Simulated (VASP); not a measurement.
# YRh (Pm-3m) in VASP: a series of runs

The runs below take YRh through single point, with PBEsol+D3(BJ).

Everything below comes from runs of VASP 6.6.1. Logs are shortened: lines on timing, memory, paths and dates and some standing lists are left out, and cuts for length are marked.

### Step 1. The cell of the first run

The structure is cubic, space group Pm-3m (No. 221). The conventional cell has a = 3.407 Å, b = 3.407 Å, c = 3.407 Å, α = 90.00°, β = 90.00°, γ = 90.00°. Within 3.9 Å of Y (site symmetry m-3m) lie 8 Rh at 2.95 Å and 6 Y at 3.41 Å. Within 3.9 Å of Rh (site symmetry m-3m) lie 8 Y at 2.95 Å and 6 Rh at 3.41 Å.

### Step 2. Single point, PBEsol+D3(BJ)

The input, INCAR:

```
SYSTEM = YRh
PREC = Accurate ; ENCUT = 520
EDIFF = 1E-6 ; ISMEAR = 0
SIGMA = 0.1 ; LREAL = .False.
LASPH = .True. ; NELM = 100
ALGO = Normal ; ISIF = 2
LWAVE = .False. ; LCHARG = .False.
GGA = PS ; IVDW = 12
NBANDS = 20
```

The input, KPOINTS:

```
Automatic mesh
0
Gamma
  7 7 7
  0 0 0
```

The input, POSCAR:

```
YRh
1.0
    3.4070000000      0.0000000000      0.0000000000
    0.0000000000      3.4070000000      0.0000000000
    0.0000000000      0.0000000000      3.4070000000
Y Rh
1 1
Direct
    0.5000000000      0.5000000000      0.5000000000
    0.0000000000      0.0000000000      0.0000000000
```

Potentials or basis: VASP PAW PBE potentials, release 64 (Y_sv, Rh_pv).

Command:

```console
$ cat potpaw_PBE.64/Y_sv/POTCAR potpaw_PBE.64/Rh_pv/POTCAR > POTCAR
$ mpirun -np 1 vasp_std > vasp.out
```

OUTCAR:

```text
SYSTEM = YRh
   PREC = Accurate
   ENCUT = 520
   EDIFF = 1E-6
   ISMEAR = 0
   LREAL = .False.
   LASPH = .True.
   NELM = 100
   ISIF = 2
   GGA = PS
   IVDW = 12
 IVDW          = 12

 ion  position               nearest neighbor table
   1  0.500  0.500  0.500-   2 2.95   2 2.95   2 2.95   2 2.95   2 2.95   2 2.95   2 2.95   2 2.95

   2  0.000  0.000  0.000-   1 2.95   1 2.95   1 2.95   1 2.95   1 2.95   1 2.95   1 2.95   1 2.95

  LATTYP: Found a simple cubic cell.
 ALAT       =     3.4070000000

  Lattice vectors:

 A1 = (   3.4070000000,   0.0000000000,   0.0000000000)
 A2 = (   0.0000000000,   3.4070000000,   0.0000000000)
 A3 = (   0.0000000000,   0.0000000000,   3.4070000000)

Analysis of symmetry for initial positions (statically):
=====================================================================
 Subroutine PRICEL returns:
 Original cell was already a primitive cell.

 Routine SETGRP: Setting up the symmetry group for a
 simple cubic supercell.

 Subroutine GETGRP returns: Found 48 space group operations
 (whereof 48 operations were pure point group operations)
 out of a pool of 48 trial point group operations.

The static configuration has the point symmetry O_h .

Analysis of symmetry for dynamics (positions and initial velocities):
=====================================================================
 Subroutine PRICEL returns:
 Original cell was already a primitive cell.

 Routine SETGRP: Setting up the symmetry group for a
 simple cubic supercell.

 Subroutine GETGRP returns: Found 48 space group operations
 (whereof 48 operations were pure point group operations)
 out of a pool of 48 trial point group operations.

The dynamic configuration has the point symmetry O_h .

 Subroutine INISYM returns: Found 48 space group operations
 (whereof 48 operations are pure point group operations),
 and found     1 'primitive' translations

----------------------------------------------------------------------------------------

                                     Primitive cell

  volume of cell :      39.5473

  direct lattice vectors                    reciprocal lattice vectors
     3.407000000  0.000000000  0.000000000     0.293513355  0.000000000  0.000000000
     0.000000000  3.407000000  0.000000000     0.000000000  0.293513355  0.000000000
     0.000000000  0.000000000  3.407000000     0.000000000  0.000000000  0.293513355

  length of vectors
     3.407000000  3.407000000  3.407000000     0.293513355  0.293513355  0.293513355

  position of ions in fractional coordinates (direct lattice)
     0.500000000  0.500000000  0.500000000
     0.000000000  0.000000000  0.000000000

  ion indices of the primitive-cell ions
   primitive index   ion index
                 1           1
                 2           2

----------------------------------------------------------------------------------------

 KPOINTS: Automatic mesh

Automatic generation of k-mesh.
 Grid dimensions read from file:
 generate k-points for:    7    7    7

 Generating k-lattice:

  Cartesian coordinates                     Fractional coordinates (reciprocal lattice)
     0.041930479  0.000000000  0.000000000     0.142857143  0.000000000  0.000000000
     0.000000000  0.041930479  0.000000000     0.000000000  0.142857143  0.000000000
     0.000000000  0.000000000  0.041930479     0.000000000  0.000000000  0.142857143

  Length of vectors
     0.041930479  0.041930479  0.041930479

  Shift w.r.t. Gamma in fractional coordinates (k-lattice)
     0.000000000  0.000000000  0.000000000

 Subroutine IBZKPT returns following result:
 ===========================================

 Found     20 irreducible k-points:

 Following reciprocal coordinates:
            Coordinates               Weight
  0.000000  0.000000  0.000000      1.000000
  0.142857  0.000000  0.000000      6.000000
  0.285714  0.000000  0.000000      6.000000
  0.428571  0.000000  0.000000      6.000000
  0.142857  0.142857  0.000000     12.000000
  0.285714  0.142857  0.000000     24.000000
[... 12 lines left out ...]
  0.428571  0.428571  0.285714     24.000000
  0.428571  0.428571  0.428571      8.000000
   k-points           NKPTS =     20   k-points in BZ     NKDIM =     20   number of bands    NBANDS=     20
   number of dos      NEDOS =    301   number of ions     NIONS =      2
   total plane-waves  NPLWV =  21952
   dimension x,y,z NGX =    28 NGY =   28 NGZ =   28
   dimension x,y,z NGXF=    56 NGYF=   56 NGZF=   56
   ions per type =               1   1
   NGX,Y,Z   is equivalent  to a cutoff of  13.66, 13.66, 13.66 a.u.
   NGXF,Y,Z  is equivalent  to a cutoff of  27.33, 27.33, 27.33 a.u.
 SYSTEM =  YRh
   PREC   = accura    normal or accurate (medium, high low for compatibility)
   ISTART =      0    job   : 0-new  1-cont  2-samecut
   ICHARG =      2    charge: 1-file 2-atom 10-const
   ISPIN  =      1    spin polarized calculation?
   LNONCOLLINEAR =      F non collinear calculations
   LSORBIT =      F    spin-orbit coupling
   LASPH  =      T    aspherical Exc in radial PAW
   ENCUT  =  520.0 eV  38.22 Ry    6.18 a.u.   6.33  6.33  6.33*2*pi/ulx,y,z
   NELM   =    100;   NELMIN=  2; NELMDL= -5     # of ELM steps
   EDIFF  = 0.1E-05   stopping-criterion for ELM
   LREAL  =      F    real-space projection
   EDIFFG = 0.1E-04   stopping-criterion for IOM
   NSW    =      0    number of steps for IOM
   IBRION =     -1    ionic relax: 0-MD 1-quasi-New 2-CG
   NFREE  =      0    steps in history (QN), initial steepest desc. (CG)
   ISIF   =      2    stress and relaxation
   ISYM   =      2    0-nonsym 1-usesym 2-fastsym
   POTIM  = 0.5000    time-step for ionic-motion
   TEBEG  =    0.0;   TEEND  =   0.0 temperature during run
   PSTRESS=    0.0 pullay stress
   NELECT =      26.0000    total number of electrons
   NUPDOWN=      -1.0000    fix difference up-down
   EMIN   =  10.00;   EMAX   =-10.00  energy-range for DOS
   EFERMI =   0.00;   METHOD = LEGACY
   ISMEAR =     0;   SIGMA  =   0.10  broadening in eV -4-tet -1-fermi 0-gaus
   EFERMI_NEDOS =   21; number of points for ismear=-14 and -15
   IALGO  =     38    algorithm
   IMIX   =      4    mixing-type and parameters
     AMIX     =   0.40;   BMIX     =  1.00
     AMIX_MAG =   1.60;   BMIX_MAG =  1.00
  volume/ion in A,a.u.               =      19.77       133.44
  Fermi-wavevector in a.u.,A,eV,Ry     =   1.423510  2.690044 27.570578  2.026380
  Thomas-Fermi vector in A             =   2.544100
   LORBIT       =      0    0 simple, 1 ext, 2 COOP (PROOUT), +10 PAW based schemes
   GGA     = PS    functional components
   LHFCALC =     F    Hartree Fock is set to
   AEXX    =    0.0000 exact exchange contribution
   IVDW    =    12    specifies the selected vdW correction
   LEPSILON=     F    determine dielectric tensor
   LRPA    =     F    only Hartree local field effects (RPA)
 non-spin polarized calculation
 Gauss-broadening in eV      SIGMA  =   0.10
  energy-cutoff  :      520.00
  volume of cell :       39.55
 maximum number of plane-waves:      1073
 NGX is ok and might be reduce to    28
   NGX = 13   NGY = 13   NGZ = 13

 number of electron      26.0000003 magnetization

 Free energy of the ion-electron system (eV)
  ---------------------------------------------------
  ext. energy  EPLUGINS =         0.00000000
  ---------------------------------------------------
  free energy    TOTEN  =       -16.60473548 eV

  energy without entropy =      -16.59943557  energy(sigma->0) =      -16.60208552

 E-fermi :   6.5216     XC(G=0): -11.8424

 val. band max:        6.5149470660   @ k =   0.4286   0.4286   0.0000
 cond. band min:       6.5393787115   @ k =   0.4286   0.4286   0.4286
 fundamental gap:      0.0244316456
 Fermi energy:         6.5216343933

 k-point     1 :       0.0000    0.0000    0.0000
  band No.  band energies     occupation
      1     -39.2911      2.00000
      2     -39.2911      2.00000
      3     -39.2911      2.00000
      4     -35.4768      2.00000
      5     -15.3026      2.00000
      6     -15.3026      2.00000
[... 12 lines left out ...]
     19      14.5173      0.00000
     20      14.5173      0.00000

 k-point     2 :       0.1429    0.0000    0.0000
  band No.  band energies     occupation
      1     -39.2983      2.00000
      2     -39.2905      2.00000
      3     -39.2905      2.00000
      4     -35.4661      2.00000
      5     -15.4137      2.00000
      6     -15.2968      2.00000
[... 12 lines left out ...]
     19      13.5789      0.00000
     20      16.1269      0.00000

 k-point     3 :       0.2857    0.0000    0.0000
  band No.  band energies     occupation
      1     -39.3143      2.00000
      2     -39.2893      2.00000
      3     -39.2893      2.00000
      4     -35.4422      2.00000
      5     -15.6542      2.00000
      6     -15.2837      2.00000
[... 12 lines left out ...]
     19      12.6912      0.00000
     20      18.5790      0.00000

 k-point     4 :       0.4286    0.0000    0.0000
  band No.  band energies     occupation
      1     -39.3272      2.00000
      2     -39.2883      2.00000
      3     -39.2883      2.00000
      4     -35.4230      2.00000
      5     -15.8389      2.00000
      6     -15.2733      2.00000
[... 12 lines left out ...]
     19      13.3533      0.00000
     20      19.4569      0.00000

 k-point     5 :       0.1429    0.1429    0.0000
  band No.  band energies     occupation
      1     -39.2986      2.00000
      2     -39.2963      2.00000
      3     -39.2900      2.00000
      4     -35.4565      2.00000
      5     -15.4177      2.00000
      6     -15.3917      2.00000
[... 12 lines left out ...]
     19      14.2919      0.00000
     20      15.6624      0.00000
[... 261 lines left out ...]
      6     -15.5644      2.00000
[... 12 lines left out ...]
     19      15.8456      0.00000
     20      17.0498      0.00000

 k-point    18 :       0.4286    0.2857    0.2857
  band No.  band energies     occupation
      1     -39.3176      2.00000
      2     -39.3056      2.00000
      3     -39.3049      2.00000
      4     -35.3812      2.00000
      5     -15.7352      2.00000
      6     -15.5532      2.00000
[... 12 lines left out ...]
     19      15.1491      0.00000
     20      15.3875      0.00000

 k-point    19 :       0.4286    0.4286    0.2857
  band No.  band energies     occupation
      1     -39.3157      2.00000
      2     -39.3154      2.00000
      3     -39.3041      2.00000
      4     -35.3684      2.00000
      5     -15.7149      2.00000
      6     -15.7132      2.00000
[... 12 lines left out ...]
     19      14.1422      0.00000
     20      15.1526      0.00000

 k-point    20 :       0.4286    0.4286    0.4286
  band No.  band energies     occupation
      1     -39.3144      2.00000
      2     -39.3141      2.00000
      3     -39.3141      2.00000
      4     -35.3543      2.00000
      5     -15.7026      2.00000
      6     -15.7026      2.00000
[... 12 lines left out ...]
     19      14.5837      0.00000
     20      16.3179      0.00000

------------------------ aborting loop because EDIFF is reached ----------------------------------------

 Edisp (eV)   -1.04857

 E8    (eV) :    -0.7521

  FORCE on cell =-STRESS in cart. coord.  units (eV):
  Direction    XX          YY          ZZ          XY          YZ          ZX
  --------------------------------------------------------------------------------------
  -------------------------------------------------------------------------------------
  Total      -1.70802    -1.70802    -1.70802     0.00000     0.00000     0.00000
  in kB     -69.19701   -69.19701   -69.19701     0.00000     0.00000     0.00000
  external pressure =      -69.20 kB  Pullay stress =        0.00 kB

 VOLUME and BASIS-vectors are now :
 -----------------------------------------------------------------------------
  energy-cutoff  :      520.00
  volume of cell :       39.55
      direct lattice vectors                 reciprocal lattice vectors
     3.407000000  0.000000000  0.000000000     0.293513355  0.000000000  0.000000000
     0.000000000  3.407000000  0.000000000     0.000000000  0.293513355  0.000000000
     0.000000000  0.000000000  3.407000000     0.000000000  0.000000000  0.293513355

 POSITION                                       TOTAL-FORCE (eV/Angst)
 -----------------------------------------------------------------------------------
      1.70350      1.70350      1.70350         0.000000      0.000000      0.000000
      0.00000      0.00000      0.00000         0.000000      0.000000      0.000000
 -----------------------------------------------------------------------------------
    total drift:                               -0.000000      0.000000      0.000000

  FREE ENERGIE OF THE ION-ELECTRON SYSTEM (eV)
  ---------------------------------------------------
  free  energy   TOTEN  =       -17.6533093050 eV

  energy  without entropy=      -17.6480093937  energy(sigma->0) =      -17.65065935
```

It took 16 s on 1 thread of Intel Xeon Platinum 8375C at 2.90GHz (Ice Lake), shared host; peak memory 0.18 GiB.

Results:

```
Free energy                : -17.6533 eV
Pressure                   : -6.9 GPa
Dispersion energy per atom : -0.524 eV
```

Caveat: three body term missing; the cell stands under tension; the PAW data sets were made with another functional, which shifts forces and pressure a little.

### Step 3. Single point, PBEsol+D3(BJ), non-collinear spin, zero start, spin-orbit coupling

The input, INCAR:

```
  PREC = Accurate
  ENCUT = 520
  EDIFF = 1E-7
  ISMEAR = 0
  SIGMA = 0.1
  LREAL = False
  LASPH = True
  NELM = 150
  ALGO = Normal
  ISIF = 2
  LWAVE = False
  LCHARG = False
  MAGMOM = 0 0 0 0 0 0
  LORBIT = 11
  LSORBIT = True
  GGA_COMPAT = False
  LORBMOM = True
  LMAXMIX = 4
  GGA = PS
  IVDW = 12
  NBANDS = 38
```

The input, KPOINTS:

```
regular mesh
0
Gamma
  7 7 7
```

POSCAR is that of step 2.

Potentials or basis: VASP PAW PBE potentials, release 64 (Y_sv, Rh_pv).

Command:

```console
$ cat potpaw_PBE.64/Y_sv/POTCAR potpaw_PBE.64/Rh_pv/POTCAR > POTCAR
$ mpirun -np 1 vasp_ncl > vasp.out
```

Wall time 74 s (1 thread of Intel Xeon Platinum 8375C at 2.90GHz (Ice Lake), shared host); peak memory 0.29 GiB.

Results (log left out):

```
Free energy                                           : -17.8597 eV
Pressure                                              : -6.9 GPa
Net moment                                            : 0.00 μB per cell
Valence electrons inside the program's atomic spheres : Y 9.83; Rh 13.84
Dispersion energy per atom                            : -0.524 eV
```

Moments on the atoms (μB; x, y, z):
```
Y   0.00 0.00 0.00
Rh  0.00 0.00 0.00
```

Caveat: three body term missing; the cell stands under tension; the PAW data sets were made with another functional, which shifts forces and pressure a little.
